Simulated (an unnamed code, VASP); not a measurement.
# MnI2 in two plane-wave programs, part 2 of 2

One calculation is typed for both programs; each brings its own data sets. How far apart do they land? The cell is taken from a series of runs on this material, whose earlier steps may have relaxed, scaled, displaced or heated it; both programs get it as it stands.

VASP 6.6.1 and the unnamed code.

So far: Starting point; the unnamed code: single point, HSE06.

## 3. VASP: single point, HSE06

Level of this step: HSE06, spin-polarised from a ferromagnetic start; plane waves and PAW (I, Mn_pv) (VASP).

The same cell, functional, mesh and smearing now go to VASP, with its own data sets.

Lines of VASP's logs that name or quote its potential files are left out.

The run reads the wave functions of an earlier VASP run, which isn't shown here.

INCAR

```
SYSTEM = MnI2
PREC = Accurate
ENCUT = 400
EDIFF = 1E-06
NELM = 100
ISMEAR = -1
SIGMA = 0.01
LREAL = .FALSE.
ALGO = Normal
LHFCALC = .TRUE.
AEXX = 0.25
GGA = PE
HFSCREEN = 0.208
LASPH = .TRUE.
NBANDS = 24
ISPIN = 2
MAGMOM = 0.06 0.06 4.65
LMAXMIX = 4
PRECFOCK = Fast
LORBIT = 11
LWAVE = .FALSE.
LCHARG = .FALSE.
KPAR = 2
NCORE = 4
ISIF = 2
```

POSCAR

```
MnI2
1.0
    4.1600000000      0.0000000000      0.0000000000
   -2.0800000000      3.6026656797      0.0000000000
    0.0000000000      0.0000000000      6.8200000000
I Mn
2 1
Direct
    0.6666666667      0.3333333333      0.7500000000
    0.3333333333      0.6666666667      0.2500000000
    0.0000000000      0.0000000000      0.0000000000
```

KPOINTS

```
Automatic mesh
0
Gamma
3 3 2
0 0 0
```

PAW data sets: I and Mn_pv (PBE family, release 64).

The run is started by

```sh
mpirun -np 8 vasp_std
```

Numbers of over 12 decimals in the logs are rounded to 6 here.

Output:

```text
[banner, memory and clock lines left out]
running    8 mpi-ranks, on    1 nodes
 distrk:  each k-point on    4 cores,    2 groups
 distr:  one band on    4 cores,    1 groups

 POSCAR found type information on POSCAR I Mn
 POSCAR found :  2 types and       3 ions
 LDA part: xc-table for (Slater+PW92), standard interpolation
 found WAVECAR, reading the header
 POSCAR, INCAR and KPOINTS ok, starting setup
 FFT: planning ... GRIDC
 FFT: planning ... GRID_SOFT
 FFT: planning ... GRID
 reading WAVECAR
 the WAVECAR file was read successfully
 initial charge from wavefunction
 entering main loop
       N       E                     dE             d eps       ncg     rms          rms(c)
DAV:   1    -0.197154608502E+02   -0.19715E+02   -0.15111E+00   696   0.111E+01    0.474E+00
DAV:   2    -0.197532669286E+02   -0.37806E-01   -0.22176E-01   600   0.349E+00    0.400E+00
DAV:   3    -0.197532726521E+02   -0.57234E-05   -0.26752E-02   640   0.940E-01    0.255E+00
DAV:   4    -0.197523713954E+02    0.90126E-03   -0.18465E-03   664   0.326E-01    0.155E+00
DAV:   5    -0.197521076833E+02    0.26371E-03   -0.43057E-04   672   0.169E-01    0.907E-01
DAV:   6    -0.197519958345E+02    0.11185E-03   -0.86066E-05   696   0.662E-02    0.523E-01
DAV:   7    -0.197519624257E+02    0.33409E-04   -0.39020E-05   720   0.403E-02    0.297E-01
DAV:   8    -0.197519543817E+02    0.80440E-05   -0.10023E-05   720   0.215E-02    0.169E-01
DAV:   9    -0.197519522069E+02    0.21748E-05   -0.35977E-06   640   0.132E-02    0.970E-02
DAV:  10    -0.197519520901E+02    0.11681E-06   -0.86060E-07   400   0.725E-03
   1 F= -.19751952E+02 E0= -.19751952E+02  d E =0.000000E+00  mag=     5.0000
```

Hardware: 8 MPI ranks of Intel Xeon 6975P-C (Granite Rapids), shared host.

OUTCAR, selected parts (step 3):

```text
ion  position               nearest neighbor table
   1  0.667  0.333  0.750-   3 2.95   3 2.95   3 2.95
   2  0.333  0.667  0.250-   3 2.95   3 2.95   3 2.95
   3  0.000  0.000  0.000-   1 2.95   2 2.95   2 2.95   1 2.95   1 2.95   2 2.95

  LATTYP: Found a hexagonal cell.
 ALAT       =     4.1600000000
 C/A-ratio  =     1.6394230769

 Subroutine GETGRP returns: Found 12 space group operations
 (whereof 12 operations were pure point group operations)

The static configuration has the point symmetry D_3d.

 Found      6 irreducible k-points:

   k-points           NKPTS =      6   k-points in BZ     NKDIM =     18   number of bands    NBANDS=     24

   dimension x,y,z NGX =    28 NGY =   28 NGZ =   48
   dimension x,y,z NGXF=    56 NGYF=   56 NGZF=   96

   ENCUT  =  400.0 eV  29.40 Ry    5.42 a.u.   6.78  6.78 11.12*2*pi/ulx,y,z

   NELECT =      27.0000    total number of electrons

 k-points in reciprocal lattice and weights: Automatic mesh
   0.00000000  0.00000000  0.00000000       0.056
   0.33333333 -0.00000000  0.00000000       0.333
   0.33333333  0.33333333  0.00000000       0.111
   0.00000000  0.00000000  0.50000000       0.056
   0.33333333 -0.00000000  0.50000000       0.333
   0.33333333  0.33333333  0.50000000       0.111

  exchange ACFDT corr.  =         0.00000000  see jH, gK, PRB 81, 115126

 average (electrostatic) potential at core
       1 -88.2269       2 -88.2269       3 -64.6280

 E-fermi :   3.0258

 spin component 1
 k-point     1 :       0.0000    0.0000    0.0000
  band No.  band energies     occupation
    ...
     12       2.0631      1.00000
     13       2.0631      1.00000
     14       2.1615      1.00000
     15       2.4632      1.00000
     16       2.4632      1.00000
     17       6.6223      0.00000
     18       7.8898      0.00000
     19      10.0431      0.00000
     20      10.0431      0.00000
     21      11.7724      0.00000
    ...

 k-point     2 :       0.3333   -0.0000    0.0000
  band No.  band energies     occupation
    ...
     12      -0.2867      1.00000
     13       0.3503      1.00000
     14       0.9713      1.00000
     15       2.1461      1.00000
     16       2.4927      1.00000
     17       7.1772      0.00000
     18       8.6051      0.00000
     19       9.5376      0.00000
     20      10.3133      0.00000
     21      10.8760      0.00000
    ...

 k-point     3 :       0.3333    0.3333    0.0000
  band No.  band energies     occupation
    ...
     12       0.1325      1.00000
     13       0.1610      1.00000
     14       0.1611      1.00000
     15       1.3515      1.00000
     16       1.3515      1.00000
     17       6.7314      0.00000
     18      10.5969      0.00000
     19      10.5970      0.00000
     20      11.0496      0.00000
     21      11.7833      0.00000
    ...

 k-point     4 :       0.0000    0.0000    0.5000
  band No.  band energies     occupation
    ...
     12       0.4655      1.00000
     13       1.9187      1.00000
     14       1.9187      1.00000
     15       2.6270      1.00000
     16       2.6270      1.00000
     17       7.9136      0.00000
     18       7.9969      0.00000
     19       9.8151      0.00000
     20       9.8151      0.00000
     21      11.3850      0.00000
    ...

 k-point     5 :       0.3333   -0.0000    0.5000
  band No.  band energies     occupation
    ...
     12      -0.2629      1.00000
     13       1.0039      1.00000
     14       1.1823      1.00000
     15       1.7421      1.00000
     16       2.1930      1.00000
     17       6.8723      0.00000
     18       8.6233      0.00000
     19       9.6974      0.00000
     20      10.2107      0.00000
     21      11.0024      0.00000
    ...

 k-point     6 :       0.3333    0.3333    0.5000
  band No.  band energies     occupation
    ...
     13      -0.3596      1.00000
     14      -0.2732      1.00000
     15       2.2426      1.00000
     16       2.2426      1.00000
     17       7.7925      0.00000
     18       8.8737      0.00000
     19       8.8737      0.00000
     20      10.4855      0.00000
     21      11.5627      0.00000
     22      12.5869      0.00000
    ...

  Total        0.2051678      0.2051678     -0.5077229      0.0000000      0.0000000      0.0000000
  in kB        3.2160156      3.2160156     -7.9585822      0.0000000      0.0000000      0.0000000
  external PRESSURE =      -0.5088504 kB  Pullay stress =       0.0000000 kB

  energy-cutoff  :      400.00
  volume of cell :      102.21
      direct lattice vectors                 reciprocal lattice vectors
     4.160000000  0.000000000  0.000000000     0.240384615  0.138786122  0.000000000
    -2.080000000  3.602665680  0.000000000     0.000000000  0.277572245  0.000000000
     0.000000000  0.000000000  6.820000000     0.000000000  0.000000000  0.146627566

 POSITION                                       TOTAL-FORCE (eV/Angst)
 -----------------------------------------------------------------------------------
      2.08000      1.20089      5.11500        -0.000000     -0.000000      0.378247
     -0.00000      2.40178      1.70500         0.000000      0.000000     -0.378247
      0.00000      0.00000      0.00000        -0.000000      0.000000     -0.000000
 -----------------------------------------------------------------------------------
    total drift:                               -0.000001      0.000003     -0.000001

  FREE ENERGIE OF THE ION-ELECTRON SYSTEM (eV)
  ---------------------------------------------------
  free  energy   TOTEN  =       -19.7519520901 eV

  energy  without entropy=      -19.7519520901  energy(sigma->0) =      -19.75195209

 total charge
# of ion       s       p       d       tot
------------------------------------------
    1        1.505   2.891   0.015   4.410
    2        1.505   2.891   0.015   4.410
    3        0.193   6.132   4.860  11.185
--------------------------------------------------
tot          3.203  11.915   4.889  20.006

 magnetization (x)
# of ion       s       p       d       tot
------------------------------------------
    1        0.007   0.052   0.002   0.061
    2        0.007   0.052   0.002   0.061
    3        0.033   0.023   4.503   4.559
--------------------------------------------------
tot          0.047   0.126   4.507   4.681

[... 6 further parts left out ...]
```

The cell holds one magnetic atom, so no antiferromagnetic order fits into it.

## 4. Side by side

Known differences besides the potentials themselves: exact exchange at q = 0 is treated differently, which shows on coarse meshes; VASP keeps PBE cores, the unnamed code makes them for the functional; the data sets hold 49 valence electrons in the unnamed code (on its default PAW (the set named soft_2) files) and 27 in VASP; the cutoff is 420 eV in the unnamed code and 400 eV in VASP; VASP takes a coarser grid for exact exchange (PRECFOCK = Fast); site moments are counted in spheres of each program's own size. Total energies have different zeros and are not compared.

Both answers:

```tsv
quantity	unnamed code	VASP	difference
gap on the k mesh (eV)	3.391	3.401	-0.010
total moment (μB)	5.00	5.00	0.00
moment on Mn3 (μB)	4.65	4.56	+0.09
moment on I1 (μB)	0.07	0.06	0.00
moment on I2 (μB)	0.07	0.06	0.00
```

Forces (eV/Å; atoms numbered as in POSCAR):

```tsv
atom	unnamed code x, y, z	VASP x, y, z
I1	0.000, 0.000, 0.376	0.000, 0.000, 0.378
I2	0.000, 0.000, -0.376	0.000, 0.000, -0.378
Mn3	0.000, 0.000, 0.000	0.000, 0.000, 0.000
```

The forces differ by 0.9 meV/Å r.m.s., which is 0.5 % of the r.m.s. force of 0.178 eV/Å (both taken over all components). A gap on the mesh is an upper bound, since the band edges may lie between its points.

## 5. What came out

- r.m.s. force difference (single point, HSE06): 0.91 meV/Å

**Reading.** The r.m.s. force difference is 0.91 meV/Å (single point, HSE06), within the 12 meV/Å picked in this series as the mark of a large difference. The data sets hold unlike numbers of valence electrons (49 in the unnamed code and 27 in VASP), so part of the differences may come from the potentials. Such differences can come from data sets, numerical settings and the points named under the comparisons, not from the functional's error against experiment.

[Lines on the potential files, build, host, timing and source positions are cut from VASP's logs without a mark.]

[Logs are printed without paths, hosts, clocks, repeated set-up lines and the standing remarks that a program may print on its own settings, such as how far it seeks lower states.]

[Hosts, paths, dates, database ids (printed as entryN), source tags and the programs' standing remarks are cut or masked in the printed files.]

[VASP runs that did not converge can be left out without a line of their own.]
